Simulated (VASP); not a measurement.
# Si (Cmcm) in VASP: further runs, part 2 of 2

VASP 6.6.1.

**3. Single point, PBE**

File INCAR:

```
SYSTEM = Si
PREC     = Accurate       ! precision mode
ENCUT    = 520            ! plane-wave cutoff, eV
EDIFF    = 1E-7           ! SCF threshold, eV
ISMEAR   = -1             ! smearing method
SIGMA    = 0.15           ! smearing width, eV
LREAL    = .FALSE.        ! projectors in reciprocal space
LASPH    = .TRUE.         ! aspherical terms in the spheres
NELM     = 80             ! most SCF steps
ALGO     = Normal         ! electronic algorithm
ISIF     = 2              ! what is computed and relaxed
LWAVE    = .FALSE.        ! write WAVECAR
LCHARG   = .TRUE.         ! write CHGCAR
GGA      = PE             ! functional
LELF     = .TRUE.         ! ELF
LVHAR    = .TRUE.       
NBANDS   = 11             ! bands
```

File KPOINTS:

```
regular mesh
0
G
  13 13 7
  0 0 0
```

File POSCAR:

```
Si
1.0
    2.4440000000      0.0000000000      0.0000000000
   -1.2220000000      2.1165660000      0.0000000000
    0.0000000000      0.0000000000      4.1520000000
Si
2
Direct
    0.3569565041      0.7139130081      0.2500000000
    0.6666666667      0.3333333333      0.7500000000
```

Potentials or basis: VASP PAW PBE potentials, release 64 (Si).

Started as:

```bash
$ cat potpaw_PBE.64/Si/POTCAR > POTCAR
$ mpirun -np 1 vasp_std > vasp.out
```

OUTCAR:

```text
SYSTEM = Si
   PREC = Accurate
   ENCUT = 520
   EDIFF = 1E-7
   ISMEAR = -1
   LREAL = .FALSE.
   LASPH = .TRUE.
   NELM = 80
   ISIF = 2
   GGA = PE

 ion  position               nearest neighbor table
   1  0.357  0.714  0.250-   2 2.46   2 2.46   2 2.54   2 2.54   2 2.54   2 2.54
   2  0.667  0.333  0.750-   1 2.46   1 2.46   1 2.54   1 2.54   1 2.54   1 2.54

  LATTYP: Found a hexagonal cell.
 ALAT       =     2.4440000000
 C/A-ratio  =     1.6988543372

  Lattice vectors:

 A1 = (   2.4440000000,   0.0000000000,   0.0000000000)
 A2 = (  -1.2220000000,   2.1165660000,   0.0000000000)
 A3 = (   0.0000000000,   0.0000000000,   4.1520000000)

Analysis of symmetry for initial positions (statically):
=====================================================================
 Subroutine PRICEL returns:
 Original cell was already a primitive cell.

 Routine SETGRP: Setting up the symmetry group for a
 hexagonal supercell.

 Subroutine GETGRP returns: Found  8 space group operations
 (whereof  2 operations were pure point group operations)
 out of a pool of 24 trial point group operations.

The static configuration has the point symmetry C_1h.
 The point group associated with its full space group is D_2h.

Analysis of symmetry for dynamics (positions and initial velocities):
=====================================================================
 Subroutine PRICEL returns:
 Original cell was already a primitive cell.

 Routine SETGRP: Setting up the symmetry group for a
 hexagonal supercell.

 Subroutine GETGRP returns: Found  8 space group operations
 (whereof  2 operations were pure point group operations)
 out of a pool of 24 trial point group operations.

The dynamic configuration has the point symmetry C_1h.
 The point group associated with its full space group is D_2h.

 Subroutine INISYM returns: Found  8 space group operations
 (whereof  2 operations are pure point group operations),
 and found     1 'primitive' translations

----------------------------------------------------------------------------------------

                                     Primitive cell

  volume of cell :      21.4778

  direct lattice vectors                    reciprocal lattice vectors
     2.444000000  0.000000000  0.000000000     0.409165303  0.236231707  0.000000000
    -1.222000000  2.116566000  0.000000000     0.000000000  0.472463415  0.000000000
     0.000000000  0.000000000  4.152000000     0.000000000  0.000000000  0.240847784

  length of vectors
     2.444000000  2.443999925  4.152000000     0.472463400  0.472463415  0.240847784

  position of ions in fractional coordinates (direct lattice)
     0.356956504  0.713913008  0.250000000
     0.666666667  0.333333333  0.750000000

  ion indices of the primitive-cell ions
   primitive index   ion index
                 1           1
                 2           2

----------------------------------------------------------------------------------------

 KPOINTS: regular mesh

Automatic generation of k-mesh.
 Grid dimensions read from file:
 generate k-points for:   13   13    7

 Generating k-lattice:

  Cartesian coordinates                     Fractional coordinates (reciprocal lattice)
     0.031474254  0.018171670  0.000000000     0.076923077  0.000000000  0.000000000
     0.000000000  0.036343340  0.000000000     0.000000000  0.076923077  0.000000000
     0.000000000  0.000000000  0.034406826     0.000000000  0.000000000  0.142857143

  Length of vectors
     0.036343338  0.036343340  0.034406826

  Shift w.r.t. Gamma in fractional coordinates (k-lattice)
     0.000000000  0.000000000  0.000000000

 Subroutine IBZKPT returns following result:
 ===========================================

 Found    196 irreducible k-points:

 Following reciprocal coordinates:
            Coordinates               Weight
  0.000000  0.000000  0.000000      1.000000
  0.076923  0.000000  0.000000      4.000000
  0.000000  0.076923  0.000000      2.000000
  0.153846  0.000000  0.000000      4.000000
  0.000000  0.153846  0.000000      2.000000
  0.230769  0.000000  0.000000      4.000000
[... 16 lines left out ...]
 -0.076923  0.384615  0.000000      4.000000
 -0.384615  0.307692  0.000000      4.000000
 [... further k-points ...]
   k-points           NKPTS =    196   k-points in BZ     NKDIM =    196   number of bands    NBANDS=     11
   number of dos      NEDOS =    301   number of ions     NIONS =      2
   total plane-waves  NPLWV =  10368
   dimension x,y,z NGX =    18 NGY =   18 NGZ =   32
   dimension x,y,z NGXF=    36 NGYF=   36 NGZF=   64
   ions per type =               2
   NGX,Y,Z   is equivalent  to a cutoff of  12.24, 12.24, 12.81 a.u.
   NGXF,Y,Z  is equivalent  to a cutoff of  24.49, 24.49, 25.63 a.u.
 SYSTEM =  Si
   PREC   = accura    normal or accurate (medium, high low for compatibility)
   ISTART =      0    job   : 0-new  1-cont  2-samecut
   ICHARG =      2    charge: 1-file 2-atom 10-const
   ISPIN  =      1    spin polarized calculation?
   LNONCOLLINEAR =      F non collinear calculations
   LSORBIT =      F    spin-orbit coupling
   LASPH  =      T    aspherical Exc in radial PAW
   ENCUT  =  520.0 eV  38.22 Ry    6.18 a.u.   4.54  4.54  7.72*2*pi/ulx,y,z
   NELM   =     80;   NELMIN=  2; NELMDL= -5     # of ELM steps
   EDIFF  = 0.1E-06   stopping-criterion for ELM
   LREAL  =      F    real-space projection
   EDIFFG = 0.1E-05   stopping-criterion for IOM
   NSW    =      0    number of steps for IOM
   IBRION =     -1    ionic relax: 0-MD 1-quasi-New 2-CG
   NFREE  =      0    steps in history (QN), initial steepest desc. (CG)
   ISIF   =      2    stress and relaxation
   ISYM   =      2    0-nonsym 1-usesym 2-fastsym
   POTIM  = 0.5000    time-step for ionic-motion
   TEBEG  =    0.0;   TEEND  =   0.0 temperature during run
   PSTRESS=    0.0 pullay stress
   NELECT =       8.0000    total number of electrons
   NUPDOWN=      -1.0000    fix difference up-down
   EMIN   =  10.00;   EMAX   =-10.00  energy-range for DOS
   EFERMI =   0.00;   METHOD = LEGACY
   ISMEAR =    -1;   SIGMA  =   0.15  broadening in eV -4-tet -1-fermi 0-gaus
   EFERMI_NEDOS =   21; number of points for ismear=-14 and -15
   IALGO  =     38    algorithm
   IMIX   =      4    mixing-type and parameters
     AMIX     =   0.40;   BMIX     =  1.00
     AMIX_MAG =   1.60;   BMIX_MAG =  1.00
  volume/ion in A,a.u.               =      10.74        72.47
  Fermi-wavevector in a.u.,A,eV,Ry     =   1.177899  2.225906 18.877348  1.387446
  Thomas-Fermi vector in A             =   2.314237
   LORBIT       =      0    0 simple, 1 ext, 2 COOP (PROOUT), +10 PAW based schemes
   GGA     = PE    functional components
   LHFCALC =     F    Hartree Fock is set to
   AEXX    =    0.0000 exact exchange contribution
   IVDW    =     0    specifies the selected vdW correction
   LEPSILON=     F    determine dielectric tensor
   LRPA    =     F    only Hartree local field effects (RPA)
 non-spin polarized calculation
  energy-cutoff  :      520.00
  volume of cell :       21.48
 maximum number of plane-waves:       598
   NGX =  9   NGY =  9   NGZ = 15

 number of electron       8.0000000 magnetization

 Free energy of the ion-electron system (eV)
  ---------------------------------------------------
  ext. energy  EPLUGINS =         0.00000000
  ---------------------------------------------------
  free energy    TOTEN  =        -9.00043622 eV

  energy without entropy =       -8.94827489  energy(sigma->0) =       -8.97435556

 E-fermi :  14.5513     XC(G=0): -12.4394

 val. band max:       14.5502088059   @ k =   0.2308   0.2308   0.4286
 cond. band min:      14.5760803141   @ k =  -0.1538   0.4615   0.2857
 fundamental gap:      0.0258715082
 Fermi energy:        14.5513149652

 k-point     1 :       0.0000    0.0000    0.0000
  band No.  band energies     occupation
      1      -2.9081      2.00000
      2       5.3077      2.00000
      3       5.3458      2.00000
      4      25.7924      0.00000
      5      26.0943      0.00000
      6      26.3996      0.00000
      7      26.4855      0.00000
      8      26.6271      0.00000
      9      28.5693      0.00000
     10      30.6252      0.00000
     11      31.6557      0.00000
[... 309 lines left out ...]
 k-point    24 :      -0.3846    0.3077    0.0000
  band No.  band energies     occupation
      1       1.0711      2.00000
      2       8.8492      2.00000
      3       9.0545      2.00000
      4      11.0568      2.00000
      5      17.0648      0.00000
      6      18.5195      0.00000
      7      19.1800      0.00000
      8      24.5774      0.00000
      9      25.3712      0.00000
     10      25.4654      0.00000
     11      30.4695      0.00000

 [... further k-points ...]
[... 5 lines left out ...]
  --------------------------------------------------------------------------------------
  -------------------------------------------------------------------------------------
  Total        6.5632648      6.6088772      6.7734359      0.0000000     -0.0000000      0.0000000
  in kB      489.5985756    493.0011179    505.2766721      0.0000000     -0.0000000      0.0000000
  external PRESSURE =     495.9587885 kB  Pullay stress =       0.0000000 kB

 VOLUME and BASIS-vectors are now :
 -----------------------------------------------------------------------------
  energy-cutoff  :      520.00
  volume of cell :       21.48
      direct lattice vectors                 reciprocal lattice vectors
     2.444000000  0.000000000  0.000000000     0.409165303  0.236231707  0.000000000
    -1.222000000  2.116566000  0.000000000     0.000000000  0.472463415  0.000000000
     0.000000000  0.000000000  4.152000000     0.000000000  0.000000000  0.240847784

 POSITION                                       TOTAL-FORCE (eV/Angst)
 -----------------------------------------------------------------------------------
      0.00000      1.51104      1.03800        -0.000000     -0.100813      0.000000
      1.22200      0.70552      3.11400         0.000000      0.100813     -0.000000
 -----------------------------------------------------------------------------------
    total drift:                               -0.000000      0.000000     -0.000000

  FREE ENERGIE OF THE ION-ELECTRON SYSTEM (eV)
  ---------------------------------------------------
  free  energy   TOTEN  =        -9.0004362240 eV

  energy  without entropy=       -8.9482748896  energy(sigma->0) =       -8.97435556
```

It took 22 s on 1 thread of Intel Xeon 6975P-C, shared host; peak memory 0.15 GiB.

What came out:

| Quantity | Value |
| --- | --- |
| Free energy | -9.0004 eV |
| Pressure | 49.6 GPa |
| Largest force | 0.101 eV/Å |
| Band gap on the k mesh | zero (band 4 reaches 25.79 eV, above the bottom of band 5 at 11.38 eV) |

Forces in eV/Å, atoms in the order of the input:
```
Si   0.000 -0.101  0.000
Si   0.000  0.101  0.000
```

Stress tensor (GPa, compression positive):
```
48.96  0.00  0.00
 0.00 49.30  0.00
 0.00  0.00 50.53
```
